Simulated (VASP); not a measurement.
# CdAg (Pm-3m) in VASP: notebook

Runs on CdAg. Level: r2SCAN. Tasks: single point.

All numbers are computed with VASP 6.6.1; they aren't measurements. Logs are shortened: lines on timing, memory, paths and dates and some standing lists are left out, and cuts for length are marked.

**1. The cell of the first run**

The structure is cubic, space group Pm-3m (No. 221). Conventional cell: a = 3.323 Å, b = 3.323 Å, c = 3.323 Å, α = 90.00°, β = 90.00°, γ = 90.00°. Within 3.8 Å of Cd (site symmetry m-3m) lie 8 Ag at 2.88 Å and 6 Cd at 3.32 Å. Within 3.8 Å of Ag (site symmetry m-3m) lie 8 Cd at 2.88 Å and 6 Ag at 3.32 Å.

**2. Single point, r2SCAN**

POSCAR reads:

```
CdAg
1.0
    3.3231941900      0.0000000000      0.0000000000
    0.0000000000      3.3231941900      0.0000000000
    0.0000000000      0.0000000000      3.3231941900
Cd Ag
1 1
Direct
    0.5000000000      0.5000000000      0.5000000000
    0.0000000000      0.0000000000      0.0000000000
```

INCAR.step1 reads:

```
SYSTEM = CdAg
  PREC = Accurate
  ENCUT = 520
  ISMEAR = -1
  SIGMA = 0.1
  LREAL = .FALSE.
  LASPH = .TRUE.
  NELM = 80
  NBANDS = 18
  GGA = PE
  ALGO = Normal
  EDIFF = 1E-4
  LWAVE = .TRUE.
  LCHARG = .FALSE.
```

INCAR.step2 reads:

```
SYSTEM = CdAg
  PREC = Accurate
  ENCUT = 520
  EDIFF = 1E-7
  ISMEAR = -1
  SIGMA = 0.1
  LREAL = .FALSE.
  LASPH = .TRUE.
  NELM = 80
  ALGO = Normal
  ISIF = 2
  LWAVE = .FALSE.
  LCHARG = .FALSE.
  METAGGA = R2SCAN
  LMIXTAU = .TRUE.
  NBANDS = 18
  ISTART = 1
```

KPOINTS reads:

```
Automatic mesh
0
G
  10 10 10
  0 0 0
```

Potentials or basis: VASP PAW PBE potentials, release 64 (Cd, Ag).

Run with:

```
> cat potpaw_PBE.64/Cd/POTCAR potpaw_PBE.64/Ag/POTCAR > POTCAR
> cp INCAR.step1 INCAR
> mpirun -np 1 vasp_std > vasp.out
> cp INCAR.step2 INCAR
> mpirun -np 1 vasp_std > vasp.out
```

OUTCAR:

```text
SYSTEM = CdAg
   PREC = Accurate
   ENCUT = 520
   EDIFF = 1E-7
   ISMEAR = -1
   LREAL = .FALSE.
   LASPH = .TRUE.
   NELM = 80
   ISIF = 2
   METAGGA = R2SCAN
   ISTART = 1

 ion  position               nearest neighbor table
   1  0.500  0.500  0.500-   2 2.88   2 2.88   2 2.88   2 2.88   2 2.88   2 2.88   2 2.88   2 2.88

   2  0.000  0.000  0.000-   1 2.88   1 2.88   1 2.88   1 2.88   1 2.88   1 2.88   1 2.88   1 2.88

  LATTYP: Found a simple cubic cell.
 ALAT       =     3.3231941900

  Lattice vectors:

 A1 = (   3.3231941900,   0.0000000000,   0.0000000000)
 A2 = (   0.0000000000,   3.3231941900,   0.0000000000)
 A3 = (   0.0000000000,   0.0000000000,   3.3231941900)

Analysis of symmetry for initial positions (statically):
=====================================================================
 Subroutine PRICEL returns:
 Original cell was already a primitive cell.

 Routine SETGRP: Setting up the symmetry group for a
 simple cubic supercell.

 Subroutine GETGRP returns: Found 48 space group operations
 (whereof 48 operations were pure point group operations)
 out of a pool of 48 trial point group operations.

The static configuration has the point symmetry O_h .

Analysis of symmetry for dynamics (positions and initial velocities):
=====================================================================
 Subroutine PRICEL returns:
 Original cell was already a primitive cell.

 Routine SETGRP: Setting up the symmetry group for a
 simple cubic supercell.

 Subroutine GETGRP returns: Found 48 space group operations
 (whereof 48 operations were pure point group operations)
 out of a pool of 48 trial point group operations.

The dynamic configuration has the point symmetry O_h .

 Subroutine INISYM returns: Found 48 space group operations
 (whereof 48 operations are pure point group operations),
 and found     1 'primitive' translations

----------------------------------------------------------------------------------------

                                     Primitive cell

  volume of cell :      36.7001

  direct lattice vectors                    reciprocal lattice vectors
     3.323194190  0.000000000  0.000000000     0.300915307  0.000000000  0.000000000
     0.000000000  3.323194190  0.000000000     0.000000000  0.300915307  0.000000000
     0.000000000  0.000000000  3.323194190     0.000000000  0.000000000  0.300915307

  length of vectors
     3.323194190  3.323194190  3.323194190     0.300915307  0.300915307  0.300915307

  position of ions in fractional coordinates (direct lattice)
     0.500000000  0.500000000  0.500000000
     0.000000000  0.000000000  0.000000000

  ion indices of the primitive-cell ions
   primitive index   ion index
                 1           1
                 2           2

----------------------------------------------------------------------------------------

 KPOINTS: Automatic mesh

Automatic generation of k-mesh.
 Grid dimensions read from file:
 generate k-points for:   10   10   10

 Generating k-lattice:

  Cartesian coordinates                     Fractional coordinates (reciprocal lattice)
     0.030091531  0.000000000  0.000000000     0.100000000  0.000000000  0.000000000
     0.000000000  0.030091531  0.000000000     0.000000000  0.100000000  0.000000000
     0.000000000  0.000000000  0.030091531     0.000000000  0.000000000  0.100000000

  Length of vectors
     0.030091531  0.030091531  0.030091531

  Shift w.r.t. Gamma in fractional coordinates (k-lattice)
     0.000000000  0.000000000  0.000000000

 Subroutine IBZKPT returns following result:
 ===========================================

 Found     56 irreducible k-points:

 Following reciprocal coordinates:
            Coordinates               Weight
  0.000000  0.000000  0.000000      1.000000
  0.100000  0.000000  0.000000      6.000000
  0.200000  0.000000  0.000000      6.000000
  0.300000  0.000000  0.000000      6.000000
  0.400000  0.000000  0.000000      6.000000
  0.500000  0.000000  0.000000      3.000000
[... 16 lines left out ...]
  0.200000  0.100000  0.100000     24.000000
  0.300000  0.100000  0.100000     24.000000
 [... further k-points ...]
   k-points           NKPTS =     56   k-points in BZ     NKDIM =     56   number of bands    NBANDS=     18
   number of dos      NEDOS =    301   number of ions     NIONS =      2
   total plane-waves  NPLWV =  21952
   dimension x,y,z NGX =    28 NGY =   28 NGZ =   28
   dimension x,y,z NGXF=    56 NGYF=   56 NGZF=   56
   ions per type =               1   1
   NGX,Y,Z   is equivalent  to a cutoff of  14.01, 14.01, 14.01 a.u.
   NGXF,Y,Z  is equivalent  to a cutoff of  28.01, 28.01, 28.01 a.u.
 SYSTEM =  CdAg
   PREC   = accura    normal or accurate (medium, high low for compatibility)
   ISTART =      1    job   : 0-new  1-cont  2-samecut
   ICHARG =      0    charge: 1-file 2-atom 10-const
   ISPIN  =      1    spin polarized calculation?
   LNONCOLLINEAR =      F non collinear calculations
   LSORBIT =      F    spin-orbit coupling
   LASPH  =      T    aspherical Exc in radial PAW
   ENCUT  =  520.0 eV  38.22 Ry    6.18 a.u.   6.18  6.18  6.18*2*pi/ulx,y,z
   NELM   =     80;   NELMIN=  2; NELMDL=  0     # of ELM steps
   EDIFF  = 0.1E-06   stopping-criterion for ELM
   LREAL  =      F    real-space projection
   EDIFFG = 0.1E-05   stopping-criterion for IOM
   NSW    =      0    number of steps for IOM
   IBRION =     -1    ionic relax: 0-MD 1-quasi-New 2-CG
   NFREE  =      0    steps in history (QN), initial steepest desc. (CG)
   ISIF   =      2    stress and relaxation
   ISYM   =      2    0-nonsym 1-usesym 2-fastsym
   POTIM  = 0.5000    time-step for ionic-motion
   TEBEG  =    0.0;   TEEND  =   0.0 temperature during run
   PSTRESS=    0.0 pullay stress
   NELECT =      23.0000    total number of electrons
   NUPDOWN=      -1.0000    fix difference up-down
   EMIN   =  10.00;   EMAX   =-10.00  energy-range for DOS
   EFERMI =   0.00;   METHOD = LEGACY
   ISMEAR =    -1;   SIGMA  =   0.10  broadening in eV -4-tet -1-fermi 0-gaus
   EFERMI_NEDOS =   21; number of points for ismear=-14 and -15
   IALGO  =     38    algorithm
   IMIX   =      4    mixing-type and parameters
     AMIX     =   0.40;   BMIX     =  1.00
     AMIX_MAG =   1.60;   BMIX_MAG =  1.00
  volume/ion in A,a.u.               =      18.35       123.83
  Fermi-wavevector in a.u.,A,eV,Ry     =   1.400969  2.647447 26.704330  1.962713
  Thomas-Fermi vector in A             =   2.523876
   LORBIT       =      0    0 simple, 1 ext, 2 COOP (PROOUT), +10 PAW based schemes
   METAGGA = R2SCAN    functional components
   LHFCALC =     F    Hartree Fock is set to
   AEXX    =    0.0000 exact exchange contribution
   IVDW    =     0    specifies the selected vdW correction
   LEPSILON=     F    determine dielectric tensor
   LRPA    =     F    only Hartree local field effects (RPA)
 non-spin polarized calculation
  energy-cutoff  :      520.00
  volume of cell :       36.70
 maximum number of plane-waves:      1021
 NGX is ok and might be reduce to    28
   NGX = 13   NGY = 13   NGZ = 13

 number of electron      23.0000000 magnetization

 Free energy of the ion-electron system (eV)
  ---------------------------------------------------
  ext. energy  EPLUGINS =         0.00000000
  ---------------------------------------------------
  free energy    TOTEN  =       -41.57312951 eV

  energy without entropy =      -41.55404937  energy(sigma->0) =      -41.56358944

 E-fermi :   5.9722     XC(G=0): -12.7171

 val. band max:        5.9553708600   @ k =   0.4000   0.4000   0.4000
 cond. band min:       6.0529403146   @ k =   0.3000   0.1000   0.1000
 fundamental gap:      0.0975694547
 Fermi energy:         5.9721808043

 k-point     1 :       0.0000    0.0000    0.0000
  band No.  band energies     occupation
      1      -4.0706      2.00000
      2      -4.0706      2.00000
      3      -3.3273      2.00000
      4      -3.3273      2.00000
      5      -3.3273      2.00000
      6      -3.2633      2.00000
[... 10 lines left out ...]
     17      16.9902      0.00000
     18      23.5881      0.00000

 k-point     2 :       0.1000    0.0000    0.0000
  band No.  band energies     occupation
      1      -4.0490      2.00000
      2      -4.0166      2.00000
      3      -3.3403      2.00000
      4      -3.3403      2.00000
      5      -3.3156      2.00000
      6      -3.1008      2.00000
[... 10 lines left out ...]
     17      18.1670      0.00000
     18      22.9186      0.00000

 k-point     3 :       0.2000    0.0000    0.0000
  band No.  band energies     occupation
      1      -3.9915      2.00000
      2      -3.8815      2.00000
      3      -3.3742      2.00000
      4      -3.3742      2.00000
      5      -3.2843      2.00000
      6      -2.6142      2.00000
[... 10 lines left out ...]
     17      20.9857      0.00000
     18      21.6871      0.00000

 k-point     4 :       0.3000    0.0000    0.0000
  band No.  band energies     occupation
      1      -3.9177      2.00000
      2      -3.7209      2.00000
      3      -3.4155      2.00000
      4      -3.4155      2.00000
      5      -3.2449      2.00000
      6      -1.8374      2.00000
[... 375 lines left out ...]
      4      -3.3716      2.00000
      5      -3.3445      2.00000
      6      -2.7444      2.00000
[... 10 lines left out ...]
     17      18.2997      0.00000
     18      21.9398      0.00000

 k-point    23 :       0.2000    0.1000    0.1000
  band No.  band energies     occupation
      1      -3.9093      2.00000
      2      -3.8173      2.00000
      3      -3.4450      2.00000
      4      -3.4095      2.00000
      5      -3.3269      2.00000
      6      -2.2597      2.00000
[... 10 lines left out ...]
     17      20.2486      0.00000
     18      20.5922      0.00000

 k-point    24 :       0.3000    0.1000    0.1000
  band No.  band energies     occupation
      1      -3.8467      2.00000
      2      -3.6531      2.00000
      3      -3.5196      2.00000
      4      -3.4566      2.00000
      5      -3.3066      2.00000
      6      -1.5129      2.00000
[... 10 lines left out ...]
     17      18.8537      0.00000
     18      19.1740      0.00000

 [... further k-points ...]
[... 5 lines left out ...]
  --------------------------------------------------------------------------------------
  -------------------------------------------------------------------------------------
  Total        0.5277827      0.5277827      0.5277827      0.0000000      0.0000000      0.0000000
  in kB       23.0408535     23.0408535     23.0408535      0.0000000      0.0000000      0.0000000
  external PRESSURE =      23.0408535 kB  Pullay stress =       0.0000000 kB

 VOLUME and BASIS-vectors are now :
 -----------------------------------------------------------------------------
  energy-cutoff  :      520.00
  volume of cell :       36.70
      direct lattice vectors                 reciprocal lattice vectors
     3.323194190  0.000000000  0.000000000     0.300915307  0.000000000  0.000000000
     0.000000000  3.323194190  0.000000000     0.000000000  0.300915307  0.000000000
     0.000000000  0.000000000  3.323194190     0.000000000  0.000000000  0.300915307

 POSITION                                       TOTAL-FORCE (eV/Angst)
 -----------------------------------------------------------------------------------
      1.66160      1.66160      1.66160         0.000000      0.000000      0.000000
      0.00000      0.00000      0.00000         0.000000      0.000000      0.000000
 -----------------------------------------------------------------------------------
    total drift:                                0.000000      0.000000      0.000000

  FREE ENERGIE OF THE ION-ELECTRON SYSTEM (eV)
  ---------------------------------------------------
  free  energy   TOTEN  =       -41.5731295136 eV

  energy  without entropy=      -41.5540493668  energy(sigma->0) =      -41.56358944
```

Run time: 3.7 min. Hardware: 1 thread of AMD EPYC 7R13, shared host; peak memory 0.16 GiB.

What came out:

```
Free energy : -41.5731 eV
Pressure    : 2.3 GPa
```

Caveat: the PAW data sets were made with another functional, which shifts forces and pressure a little.

(Continued in part 2 of 2.)
